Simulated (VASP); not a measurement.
# CsLaCdTe3 (Cmcm) in VASP: a series of runs

The runs below take CsLaCdTe3 through single point, with r2SCAN.

Program: VASP 6.6.1. These are calculated values, not measurements. Logs are shortened: lines on timing, memory, paths and dates and some standing lists are left out, and cuts for length are marked.

## 1. The cell of the first run

The structure is orthorhombic, space group Cmcm (No. 63). Conventional cell: a = 4.636 Å, b = 16.811 Å, c = 12.134 Å, α = 90.00°, β = 90.00°, γ = 90.00°. Cs (site symmetry m2m) has 8 Te at 3.83 to 4.20 Å and 3 Cd at 4.28 to 4.80 Å and 2 Cs at 4.64 Å within 5.0 Å. La (site symmetry 2/m) has 6 Te at 3.23 to 3.24 Å and 4 Cd at 3.87 Å within 4.2 Å. Within 3.7 Å of Cd (site symmetry m2m) lie 4 Te at 2.81 to 2.91 Å. Te (site symmetry m2m) has 2 Cd at 2.91 Å and 2 La at 3.23 Å and 2 Cs at 3.83 Å within 3.9 Å. Within 3.7 Å of Te (site symmetry m) lie 1 Cd at 2.81 Å and 2 La at 3.24 Å.

## 2. Single point, r2SCAN

The input, POSCAR:

```
CsLaCdTe3
1.0
    2.3181189200     -8.4052706600      0.0000000000
    2.3181189200      8.4052706600      0.0000000000
    0.0000000000      0.0000000000     12.1339151300
Cs La Cd Te
2 2 2 6
Direct
    0.2531268033      0.7468731967      0.2500000000
    0.7468731967      0.2531268033      0.7500000000
    0.0000000000      0.0000000000      0.5000000000
    0.0000000000      0.0000000000      0.0000000000
    0.5387830544      0.4612169456      0.2500000000
    0.4612169456      0.5387830544      0.7500000000
    0.9345154459      0.0654845541      0.2500000000
    0.0654845541      0.9345154459      0.7500000000
    0.6283571028      0.3716428972      0.4450463715
    0.3716428972      0.6283571028      0.9450463715
    0.3716428972      0.6283571028      0.5549536285
    0.6283571028      0.3716428972      0.0549536285
```

The input, INCAR.step1:

```
SYSTEM = CsLaCdTe3
PREC     = Accurate       ! precision mode
ENCUT    = 550            ! plane-wave cutoff, eV
ISMEAR   = -1             ! smearing method
SIGMA    = 0.02           ! smearing width, eV
LREAL    = .False.        ! projectors in reciprocal space
LASPH    = .True.         ! aspherical terms in the spheres
NELM     = 200            ! most SCF steps
NBANDS   = 62             ! bands
GGA      = PE             ! functional
ALGO     = Normal         ! electronic algorithm
EDIFF    = 1E-5           ! SCF threshold, eV
LWAVE    = .True.         ! write WAVECAR
LCHARG   = .False.        ! write CHGCAR
GGA_COMPAT= .False.      
LMAXMIX  = 6              ! l up to which the mixer works
KPAR     = 4
```

The input, INCAR.step2:

```
SYSTEM = CsLaCdTe3
PREC     = Accurate       ! precision mode
ENCUT    = 550            ! plane-wave cutoff, eV
EDIFF    = 1E-6           ! SCF threshold, eV
ISMEAR   = -1             ! smearing method
SIGMA    = 0.02           ! smearing width, eV
LREAL    = .False.        ! projectors in reciprocal space
LASPH    = .True.         ! aspherical terms in the spheres
NELM     = 200            ! most SCF steps
ALGO     = Normal         ! electronic algorithm
ISIF     = 2              ! what is computed and relaxed
LWAVE    = .False.        ! write WAVECAR
LCHARG   = .False.        ! write CHGCAR
METAGGA  = R2SCAN         ! meta-GGA
LMIXTAU  = .True.       
NBANDS   = 62             ! bands
ISTART   = 1            
GGA_COMPAT= .False.      
LMAXMIX  = 6              ! l up to which the mixer works
KPAR     = 4
```

The input, KPOINTS:

```
regular mesh
0
Gamma
  6 6 4
  0 0 0
```

Potentials or basis: VASP PAW PBE potentials, release 64 (Cs_sv, La, Cd, Te).

On the command line:

```sh
cat potpaw_PBE.64/Cs_sv/POTCAR potpaw_PBE.64/La/POTCAR potpaw_PBE.64/Cd/POTCAR potpaw_PBE.64/Te/POTCAR > POTCAR
cp INCAR.step1 INCAR
mpirun -np 4 vasp_std > vasp.out
cp INCAR.step2 INCAR
mpirun -np 4 vasp_std > vasp.out
```

OUTCAR:

```text
SYSTEM = CsLaCdTe3
   PREC = Accurate
   ENCUT = 550
   EDIFF = 1E-6
   ISMEAR = -1
   LREAL = .False.
   LASPH = .True.
   NELM = 200
   ISIF = 2
   METAGGA = R2SCAN
   ISTART = 1

 ion  position               nearest neighbor table
   1  0.253  0.747  0.250-
   2  0.747  0.253  0.750-
   3  0.000  0.000  0.500-   7 3.23   8 3.23   9 3.24  11 3.24   9 3.24  11 3.24
   4  0.000  0.000  0.000-   7 3.23   8 3.23  12 3.24  10 3.24  12 3.24  10 3.24
   5  0.539  0.461  0.250-   9 2.81  12 2.81   7 2.91   7 2.91
   6  0.461  0.539  0.750-  10 2.81  11 2.81   8 2.91   8 2.91
   7  0.935  0.065  0.250-   5 2.91   5 2.91   4 3.23   3 3.23
   8  0.065  0.935  0.750-   6 2.91   6 2.91   4 3.23   3 3.23
   9  0.628  0.372  0.445-   5 2.81   3 3.24   3 3.24
  10  0.372  0.628  0.945-   6 2.81   4 3.24   4 3.24
  11  0.372  0.628  0.555-   6 2.81   3 3.24   3 3.24
  12  0.628  0.372  0.055-   5 2.81   4 3.24   4 3.24

  LATTYP: Found a base centered orthorhombic cell.
 ALAT       =     4.6362378400
 B/A-ratio  =     3.6259014098
 C/A-ratio  =     2.6171899606

  Lattice vectors:

 A1 = (   2.3181189200,  -8.4052706600,   0.0000000000)
 A2 = (   2.3181189200,   8.4052706600,   0.0000000000)
 A3 = (   0.0000000000,   0.0000000000,  12.1339151300)

Analysis of symmetry for initial positions (statically):
=====================================================================
 Subroutine PRICEL returns:
 Original cell was already a primitive cell.

 Routine SETGRP: Setting up the symmetry group for a
 base centered orthorhombic supercell.

 Subroutine GETGRP returns: Found  8 space group operations
 (whereof  4 operations were pure point group operations)
 out of a pool of  8 trial point group operations.

The static configuration has the point symmetry C_2h.
 The point group associated with its full space group is D_2h.

Analysis of symmetry for dynamics (positions and initial velocities):
=====================================================================
 Subroutine PRICEL returns:
 Original cell was already a primitive cell.

 Routine SETGRP: Setting up the symmetry group for a
 base centered orthorhombic supercell.

 Subroutine GETGRP returns: Found  8 space group operations
 (whereof  4 operations were pure point group operations)
 out of a pool of  8 trial point group operations.

The dynamic configuration has the point symmetry C_2h.
 The point group associated with its full space group is D_2h.

 Subroutine INISYM returns: Found  8 space group operations
 (whereof  4 operations are pure point group operations),
 and found     1 'primitive' translations

----------------------------------------------------------------------------------------

                                     Primitive cell

  volume of cell :     472.8445

  direct lattice vectors                    reciprocal lattice vectors
     2.318118920 -8.405270660  0.000000000     0.215692127 -0.059486484  0.000000000
     2.318118920  8.405270660  0.000000000     0.215692127  0.059486484  0.000000000
     0.000000000  0.000000000 12.133915130     0.000000000  0.000000000  0.082413631

  length of vectors
     8.719073930  8.719073930 12.133915130     0.223744800  0.223744800  0.082413631

  position of ions in fractional coordinates (direct lattice)
     0.253126803  0.746873197  0.250000000
     0.746873197  0.253126803  0.750000000
     0.000000000  0.000000000  0.500000000
     0.000000000  0.000000000  0.000000000
     0.538783054  0.461216946  0.250000000
     0.461216946  0.538783054  0.750000000
     0.934515446  0.065484554  0.250000000
     0.065484554  0.934515446  0.750000000
     0.628357103  0.371642897  0.445046371
     0.371642897  0.628357103  0.945046371
     0.371642897  0.628357103  0.554953629
     0.628357103  0.371642897  0.054953629

  ion indices of the primitive-cell ions
   primitive index   ion index
                 1           1
                 2           2
                 3           3
                 4           4
                 5           5
                 6           6
                 7           7
                 8           8
                 9           9
                10          10
                11          11
                12          12

----------------------------------------------------------------------------------------

 KPOINTS: regular mesh

Automatic generation of k-mesh.
 Grid dimensions read from file:
 generate k-points for:    6    6    4

 Generating k-lattice:

  Cartesian coordinates                     Fractional coordinates (reciprocal lattice)
     0.035948688 -0.009914414  0.000000000     0.166666667  0.000000000  0.000000000
     0.035948688  0.009914414  0.000000000     0.000000000  0.166666667  0.000000000
     0.000000000  0.000000000  0.020603408     0.000000000  0.000000000  0.250000000

  Length of vectors
     0.037290800  0.037290800  0.020603408

  Shift w.r.t. Gamma in fractional coordinates (k-lattice)
     0.000000000  0.000000000  0.000000000

 Subroutine IBZKPT returns following result:
 ===========================================

 Found     39 irreducible k-points:

 Following reciprocal coordinates:
            Coordinates               Weight
  0.000000  0.000000  0.000000      1.000000
  0.166667 -0.000000  0.000000      4.000000
  0.333333 -0.000000  0.000000      4.000000
  0.500000 -0.000000  0.000000      2.000000
  0.166667  0.166667  0.000000      2.000000
  0.333333  0.166667  0.000000      4.000000
[... 16 lines left out ...]
  0.333333  0.333333  0.250000      4.000000
  0.500000  0.333333  0.250000      8.000000
 [... further k-points ...]
   k-points           NKPTS =     39   k-points in BZ     NKDIM =     39   number of bands    NBANDS=     62
   number of dos      NEDOS =    301   number of ions     NIONS =     12
   total plane-waves  NPLWV = 470400
   dimension x,y,z NGX =    70 NGY =   70 NGZ =   96
   dimension x,y,z NGXF=   140 NGYF=  140 NGZF=  192
   ions per type =               2   2   2   6
   NGX,Y,Z   is equivalent  to a cutoff of  13.35, 13.35, 13.15 a.u.
   NGXF,Y,Z  is equivalent  to a cutoff of  26.69, 26.69, 26.31 a.u.
 SYSTEM =  CsLaCdTe3
   PREC   = accura    normal or accurate (medium, high low for compatibility)
   ISTART =      1    job   : 0-new  1-cont  2-samecut
   ICHARG =      0    charge: 1-file 2-atom 10-const
   ISPIN  =      1    spin polarized calculation?
   LNONCOLLINEAR =      F non collinear calculations
   LSORBIT =      F    spin-orbit coupling
   LASPH  =      T    aspherical Exc in radial PAW
   ENCUT  =  550.0 eV  40.42 Ry    6.36 a.u.  16.67 16.67 23.20*2*pi/ulx,y,z
   NELM   =    200;   NELMIN=  2; NELMDL=  0     # of ELM steps
   EDIFF  = 0.1E-05   stopping-criterion for ELM
   LREAL  =      F    real-space projection
   EDIFFG = 0.1E-04   stopping-criterion for IOM
   NSW    =      0    number of steps for IOM
   IBRION =     -1    ionic relax: 0-MD 1-quasi-New 2-CG
   NFREE  =      0    steps in history (QN), initial steepest desc. (CG)
   ISIF   =      2    stress and relaxation
   ISYM   =      2    0-nonsym 1-usesym 2-fastsym
   POTIM  = 0.5000    time-step for ionic-motion
   TEBEG  =    0.0;   TEEND  =   0.0 temperature during run
   PSTRESS=    0.0 pullay stress
   NELECT =     100.0000    total number of electrons
   NUPDOWN=      -1.0000    fix difference up-down
   EMIN   =  10.00;   EMAX   =-10.00  energy-range for DOS
   EFERMI =   0.00;   METHOD = LEGACY
   ISMEAR =    -1;   SIGMA  =   0.02  broadening in eV -4-tet -1-fermi 0-gaus
   EFERMI_NEDOS =   21; number of points for ismear=-14 and -15
   IALGO  =     38    algorithm
   IMIX   =      4    mixing-type and parameters
     AMIX     =   0.40;   BMIX     =  1.00
     AMIX_MAG =   1.60;   BMIX_MAG =  1.00
  volume/ion in A,a.u.               =      39.40       265.91
  Fermi-wavevector in a.u.,A,eV,Ry     =   0.975368  1.843179 12.943816  0.951344
  Thomas-Fermi vector in A             =   2.105902
   LORBIT       =      0    0 simple, 1 ext, 2 COOP (PROOUT), +10 PAW based schemes
   METAGGA = R2SCAN    functional components
   LHFCALC =     F    Hartree Fock is set to
   AEXX    =    0.0000 exact exchange contribution
   IVDW    =     0    specifies the selected vdW correction
   LEPSILON=     F    determine dielectric tensor
   LRPA    =     F    only Hartree local field effects (RPA)
 non-spin polarized calculation
  energy-cutoff  :      550.00
  volume of cell :      472.84
 maximum number of plane-waves:     13903
 NGX is ok and might be reduce to    70
   NGX = 33   NGY = 33   NGZ = 47

 number of electron      99.9999994 magnetization

 Free energy of the ion-electron system (eV)
  ---------------------------------------------------
  ext. energy  EPLUGINS =         0.00000000
  ---------------------------------------------------
  free energy    TOTEN  =      -318.86239151 eV

  energy without entropy =     -318.86239151  energy(sigma->0) =     -318.86239151

 E-fermi :   3.3309     XC(G=0):  -8.8035

 val. band max:        2.9023302407   @ k =   0.0000   0.0000   0.0000
 cond. band min:       5.0154324962   @ k =   0.5000   0.5000   0.0000
 fundamental gap:      2.1131022555
 Fermi energy:         3.3308852509

 k-point     1 :       0.0000    0.0000    0.0000
  band No.  band energies     occupation
      1     -30.4248      2.00000
      2     -30.4245      2.00000
      3     -18.9084      2.00000
      4     -18.9077      2.00000
      5     -13.8672      2.00000
      6     -13.8087      2.00000
[... 54 lines left out ...]
     61       5.9603      0.00000
     62       5.9647      0.00000

 k-point     2 :       0.1667   -0.0000    0.0000
  band No.  band energies     occupation
      1     -30.4232      2.00000
      2     -30.4230      2.00000
      3     -18.9032      2.00000
      4     -18.9026      2.00000
      5     -13.8619      2.00000
      6     -13.8040      2.00000
[... 1429 lines left out ...]
      6     -13.8125      2.00000
[... 54 lines left out ...]
     61       5.9804      0.00000
     62       6.0201      0.00000

 [... further k-points ...]

------------------------ aborting loop because EDIFF is reached ----------------------------------------

  FORCE on cell =-STRESS in cart. coord.  units (eV):
  Direction    XX          YY          ZZ          XY          YZ          ZX
  --------------------------------------------------------------------------------------
  -------------------------------------------------------------------------------------
  Total        2.6711437      1.7920469      2.9362394      0.0000000      0.0000000      0.0000000
  in kB        9.0508523      6.0721373      9.9490973      0.0000000      0.0000000      0.0000000
  external PRESSURE =       8.3573623 kB  Pullay stress =       0.0000000 kB

 VOLUME and BASIS-vectors are now :
 -----------------------------------------------------------------------------
  energy-cutoff  :      550.00
  volume of cell :      472.84
      direct lattice vectors                 reciprocal lattice vectors
     2.318118920 -8.405270660  0.000000000     0.215692127 -0.059486484  0.000000000
     2.318118920  8.405270660  0.000000000     0.215692127  0.059486484  0.000000000
     0.000000000  0.000000000 12.133915130     0.000000000  0.000000000  0.082413631

 POSITION                                       TOTAL-FORCE (eV/Angst)
 -----------------------------------------------------------------------------------
      2.31812      4.15007      3.03348         0.000000     -0.005656      0.000000
      2.31812     -4.15007      9.10044         0.000000      0.005656     -0.000000
      0.00000      0.00000      6.06696         0.000000     -0.000000      0.000000
      0.00000      0.00000      0.00000         0.000000     -0.000000      0.000000
      2.31812     -0.65196      3.03348         0.000000     -0.001526     -0.000000
      2.31812      0.65196      9.10044         0.000000      0.001526      0.000000
      2.31812     -7.30444      3.03348         0.000000      0.008161     -0.000000
      2.31812      7.30444      9.10044         0.000000     -0.008161     -0.000000
      2.31812     -2.15775      5.40015         0.000000     -0.001778      0.019734
      2.31812      2.15775     11.46711         0.000000      0.001778      0.019734
      2.31812      2.15775      6.73376         0.000000      0.001778     -0.019734
      2.31812     -2.15775      0.66680         0.000000     -0.001778     -0.019734
 -----------------------------------------------------------------------------------
    total drift:                                0.000000      0.000000      0.000000

  FREE ENERGIE OF THE ION-ELECTRON SYSTEM (eV)
  ---------------------------------------------------
  free  energy   TOTEN  =      -318.8623915064 eV

  energy  without entropy=     -318.8623915064  energy(sigma->0) =     -318.86239151
```

It took 37 min on 4 MPI ranks of AMD EPYC 9R45 (Zen 5), shared host; peak memory 1.9 GiB.

Results:

```yaml
Free_energy: -318.8624 eV
Pressure: 0.8 GPa
Largest_force: 0.020 eV/Å
Band_gap_on_the_k_mesh: 2.11 eV
```

Forces in eV/Å, atoms in the order of the input:
```
Cs   0.000 -0.006  0.000
Cs   0.000  0.006  0.000
La   0.000  0.000  0.000
La   0.000  0.000  0.000
Cd   0.000 -0.002  0.000
Cd   0.000  0.002  0.000
Te   0.000  0.008  0.000
Te   0.000 -0.008  0.000
Te   0.000 -0.002  0.020
Te   0.000  0.002  0.020
Te   0.000  0.002 -0.020
Te   0.000 -0.002 -0.020
```

Stress tensor (GPa, compression positive):
```
0.91 0.00 0.00
0.00 0.61 0.00
0.00 0.00 0.99
```

Caveat: the PAW data sets were made with another functional, which shifts forces and pressure a little; spin-orbit coupling is left out, which moves the levels of the heavy elements. A k mesh can miss the band edges.

[end of part 1 of 2]
